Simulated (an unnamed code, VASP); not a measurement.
## AlN in two plane-wave programs

One calculation is typed for both programs; each brings its own data sets. How far apart do they land? The cell is taken from a series of runs on this material, whose earlier steps may have relaxed, scaled, displaced or heated it; both programs get it as it stands.

Main program and level: unnamed code; plane waves, with VASP 6.6.1 beside it; LDA.

### Step 1. The starting structure

Symmetry: R3m, No. 160, trigonal system. Conventional cell: a = 2.948 Å, b = 2.948 Å, c = 7.635 Å, α = 90.00°, β = 90.00°, γ = 120.00°. N has 4 Al at 1.83 to 1.86 Å nearest. Al has 4 N at 1.83 to 1.86 Å nearest. Farther neighbours and most contacts between anions are not listed.

As a file:

```cif
data_structure
_symmetry_space_group_name_H-M 'R3m:H'
_symmetry_Int_Tables_number 160
_cell_length_a 2.9475
_cell_length_b 2.9475
_cell_length_c 7.6354
_cell_angle_alpha 90.000
_cell_angle_beta 90.000
_cell_angle_gamma 120.000
_cell_volume 57.45
loop_
_atom_site_label
_atom_site_type_symbol
_atom_site_symmetry_multiplicity
_atom_site_Wyckoff_symbol
_atom_site_fract_x
_atom_site_fract_y
_atom_site_fract_z
_atom_site_occupancy
N1 N 3 a 0.66667 0.33333 0.08625 1
Al1 Al 3 a 0.66667 0.33333 0.33041 1
```

### Step 2. The unnamed code: zone-centre phonons, LDA, pair 1

The unnamed code runs on its PAW soft_1 files.

Second derivatives magnify differences that forces hide, and they need a tight electronic threshold.

File input.yaml:

```yaml
crystal:
  lattice:
    - [0.0799611848, 2.1641639686, 2.1641639686]
    - [2.1641639686, 0.0799611848, 2.1641639686]
    - [2.1641639686, 2.1641639686, 0.0799611848]
  atoms:
    - { symbol: "N", position: [0.2470801139, 0.2470801139, 0.2470801139] }
    - { symbol: Al, position: [0.0029198861, 0.0029198861, 0.0029198861] }
kpoints:
  mp_grid: { grid: [12, 12, 12] }
hamiltonian:
  xc: lda
  pseudopotentials: { kind: paw, paw: { folder: soft_1 }, xc_functional: pbe }
scf:
  occupations: { method: fixed }
output:
  eigenvalues: true
phonons:
  method: dfpt
  dielectric: true
  rigid_motions: translations
```

Run with:

```
dft run input.yaml --threads 4 --pin off --max-ram 10240MiB --backend cpu --events-out ev --progress --plain --runs-dir out
```

Numbers of over 12 decimals in the logs are rounded to 6 here.

The log of the run:

```text
Engine: dft, x86_64-unknown-linux-gnu
Pseudopotentials: kind: paw
Pseudopotential: N, paw, valence charge 5, recommended cutoff 420 eV (normal), soft_1/N.paw
Pseudopotential: Al, paw, valence charge 3, recommended cutoff 420 eV (normal), soft_1/Al.paw
Functional definition: SPW92
  exchange = slater_x
  correlation = pw_c
Crystal: 2 atoms, lattice volume = 19.149 Å³
Basis set: ecut = 420 eV, 369 PW (Γ), exchange–correlation on 48×48×48 points (8 copies of the dense FFT grid, shifted against one another)
Bands: 8, of which v1, the nominal top of the filled ones, is band 4 counted from 1 (3 counted from 0)
Symmetry: 6 space group operations
k-points: 476 of 1728 (irreducible under 2 space group operations, time reversal used)
Non-local potential: N, projectors of the file, l = 0: 2, l = 1: 2, l = 2: 1
Non-local potential: Al, projectors of the file, l = 0: 2, l = 1: 2, l = 2: 1
PAW form: soft (Blöchl's): semilocal exchange-correlation on the pseudo side does not see the compensation charge
PAW frozen core: N, regenerated for the run's functional, and the local potential with it (the file was generated under x = pbe(κ = 0.804, μ = 0.219515), c = pbe(β = 0.066725))
PAW frozen core: Al, regenerated for the run's functional, and the local potential with it (the file was generated under x = pbe(κ = 0.804, μ = 0.219515), c = pbe(β = 0.066725))
PAW one-centre angular grid: N, 110 points (default); XC on 64 Gauss nodes
PAW one-centre angular grid: Al, 110 points (default); XC on 64 Gauss nodes
Initial density: superposition of atomic densities (chi_scale 0.1, normalization cell, long waves kept (reshape's long-wave potential 0.00 eV rms))
Initial wavefunctions: pseudopotential atomic-orbital guess
Functional: x = slater, c = lda
SCF iter   1: F=—  HF=-891.393371 eV  |F-HF|=—  |Δ(HF+E_count)|=         —  Δρ=1.50e-1  dr2=4.99e0  ethr=3.10e-3  ⟨swp⟩=4.1  Hψ=24818  notcnv=0  defer=40
preconditioner: auto → none  [insulator: Δε(μ)=5.600 eV  Ē_g=17.319 eV  n_scr=0 (ndim 8)  ℏωp=24.0 eV  f_vac=0.000  ε∞_Penn≈2.9]
SCF iter   2: F=—  HF=-889.928232 eV  |F-HF|=—  |Δ(HF+E_count)|=    1.47e0  Δρ=7.73e-2  dr2=6.60e-1  ethr=3.10e-3  ⟨swp⟩=2.7  Hψ=11883  notcnv=0  defer=728
SCF iter   3: F=—  HF=-889.719080 eV  |F-HF|=—  |Δ(HF+E_count)|=   2.09e-1  Δρ=2.27e-2  dr2=4.90e-2  ethr=3.10e-3  ⟨swp⟩=2.4  Hψ=8520  notcnv=0  defer=897
SCF iter   4: F=—  HF=-889.697454 eV  |F-HF|=—  |Δ(HF+E_count)|=   2.16e-2  Δρ=7.71e-4  dr2=4.43e-5  ethr=6.12e-4  ⟨swp⟩=2.0  Hψ=4964  notcnv=0  defer=952
SCF iter   5: F=—  HF=-889.697430 eV  |F-HF|=—  |Δ(HF+E_count)|=   2.40e-5  Δρ=2.84e-4  dr2=6.45e-6  ethr=5.54e-7  ⟨swp⟩=2.1  Hψ=5710  notcnv=0  defer=940
SCF iter   6: F=—  HF=-889.697427 eV  |F-HF|=—  |Δ(HF+E_count)|=   3.64e-6  Δρ=5.89e-5  dr2=3.20e-7  ethr=8.06e-8  ⟨swp⟩=2.0  Hψ=5712  notcnv=0  defer=70
SCF iter   7: F=—  HF=-889.697427 eV  |F-HF|=—  |Δ(HF+E_count)|=   1.77e-9  Δρ=8.96e-6  dr2=7.48e-9  ethr=4.00e-9  ⟨swp⟩=2.0  Hψ=5324  notcnv=0  defer=35
SCF iter   8: F=-889.697427 eV  HF=-889.697427 eV  |F-HF|=1.01e-11  |Δ(HF+E_count)|=   1.82e-9  Δρ=6.84e-7  dr2=3.59e-11  ethr=1.25e-12  ⟨swp⟩=5.2  Hψ=23135  notcnv=0
SCF 1 converged in 8 iterations: F = -889.697427 eV  dr2 = 3.59e-11
  greatest PAW one-centre occupation: 0.788 electrons in one spin orbital (limit 2), on the N atom at site 0 (counted from 0), in its partial waves of l = 0
NSCF: frozen V_eff on 5 k-points
DFPT response loops at Γ: preconditioner auto → none (the input reference at scf.mixing.eps_inf says where Resta's filter doesn't serve); β = 0.50; Broyden in place of MSR1
SCF converged after 8 iterations
Free energy (F): -889.697427 eV
Harris-Foulkes:  -889.697427 eV  (|F-HF|=1.01e-11)
Internal energy: -889.697427 eV  (E = F + TS)
E sigma→0 (E₀):  -889.697427 eV
Fermi energy:    7.800205 eV
--- Per-component energies (eV) ---
  E_band       = 19.470380
  E_kinetic    = 159.731617
  E_local      = -201.662342  (includes V_loc(G=0)·N_el)
  E_nonlocal   = 47.430716
  E_hartree    = 74.004969
  E_xc         = -99.020841
  E_vxc        = -107.934802  (∫ρ·V_xc dr)
  E_paw        = -565.184548  (= ΣΔE_a)
  E_vpaw       = -26.105658  (= ΣTr[D̂ρ^β])
  E_aug_tail   = 0.000874  (compensation charges beyond the density's cutoff)
  E_ewald      = -305.133632
  E_core_change = 0.135761  (= ΣΔE_core)
  E_smearing   = -0.000000  (= −TS)
  E_closure    = -0.000000  (closes the sum)
  Σ components = -889.697427   (vs F -889.697427, Δ=0.00e0)
--- Band table (eV; the first three rows and the last of 476) ---
  k-point 0: bands = ["-7.7275", "7.2060", "7.8002", "7.8002", "12.4639", "19.8898", "21.3351", "21.3351"]
  k-point 1: bands = ["-7.6096", "7.0202", "7.3666", "7.7528", "12.9053", "20.0229", "21.0204", "21.4175"]
  k-point 2: bands = ["-7.2662", "5.8285", "7.1646", "7.6279", "13.7673", "19.9959", "20.4773", "21.2954"]
  k-point 475: bands = ["-5.5848", "1.0804", "7.4191", "7.4191", "16.1443", "17.8524", "19.7394", "19.7394"]
--- Phonons (Γ-DFPT): 2 representative perturbations + reference, on 476 of 1728 k-points (Σ response iterations 6) ---
  k mesh reduced under 2 symmetry operations, with k and −k counted as one. Each operation leaves every solved perturbation unchanged. A smaller set is not considered because the run solves the response to a homogeneous field
  ASR residual: 1.248e-4 → 0.000e0 eV/Å²; symmetrization residual: 6.149e-7 eV/Å²
  ASR residual per site (eV/Å²): 1.25e-4 3.88e-5
  Γ frequencies (cm⁻¹): 0.00 0.00 0.00 714.46 732.89 732.89
  ε∞ (high-frequency dielectric tensor):
        4.477243     0.054251     0.054251
        0.054251     4.477243     0.054251
        0.054251     0.054251     4.477243
  ε⁰ (static dielectric tensor: ions relaxed, cell fixed):
        7.885328     0.150834     0.150834
        0.150834     7.885328     0.150834
        0.150834     0.150834     7.885328
  ε⁰ − ε∞ (ionic part):
        3.408085     0.096583     0.096583
        0.096583     3.408085     0.096583
        0.096583     0.096583     3.408085
  softest optical mode at Γ: 714.46 cm⁻¹; the repairs (sum rule, projections) moved no ω² at Γ by more than (1.71 cm⁻¹)²
  Born effective charges Z* (e; rows j = field, columns β = displacement):
    site 0:
        -2.54032   -0.01398   -0.01398
        -0.01398   -2.54032   -0.01398
        -0.01398   -0.01398   -2.54032
    site 1:
         2.54032    0.01398    0.01398
         0.01398    2.54032    0.01398
         0.01398    0.01398    2.54032
  Z* charge neutrality: 5.539e-6 e pre-enforcement
  k-mesh period / interband length: 35.4 Å / 1.63 Å = 21.76 at k = (0.0000, -0.5000, -0.5000), direct gap 4.786 eV — 14 or more, which is no proof of convergence
  optical modes at Γ without the LO–TO term, one row a degenerate level:
      ω (cm⁻¹)  modes    IR ((D/Å)²/amu)
        714.46      1            16.5043
        732.89      2            31.9393
  optical modes at Γ + LO–TO along q̂ = [1.0000, 0.0000, 0.0000]:
      ω (cm⁻¹)  modes    IR ((D/Å)²/amu)
        720.52      1            16.3376
        732.89      1            15.9696
        964.44      1            16.1364
  optical modes at Γ + LO–TO along q̂ = [0.0000, 1.0000, 0.0000]:
      ω (cm⁻¹)  modes    IR ((D/Å)²/amu)
        720.52      1            16.3376
        732.89      1            15.9696
        964.44      1            16.1364
  optical modes at Γ + LO–TO along q̂ = [0.0000, 0.0000, 1.0000]:
      ω (cm⁻¹)  modes    IR ((D/Å)²/amu)
        720.52      1            16.3376
        732.89      1            15.9696
        964.44      1            16.1364
```

The job ended after 5.8 s (4 threads of Intel Xeon Platinum 8559C (Emerald Rapids), shared host; peak memory 0.57 GiB).

The column dr2 measures how far the density is from self-consistency, as an energy; F and HF (Harris–Foulkes) agree once it is small.

(Continued in part 2 of 3.)

[Lines on the potential files, build, host, timing and source positions are cut from VASP's logs without a mark.]

[Logs are printed without paths, hosts, clocks, repeated set-up lines and the standing remarks that a program may print on its own settings, such as how far it seeks lower states.]

[Hosts, paths, dates, database ids (printed as entryN), source tags and the programs' standing remarks are cut or masked in the printed files.]

[VASP runs that did not converge can be left out without a line of their own.]
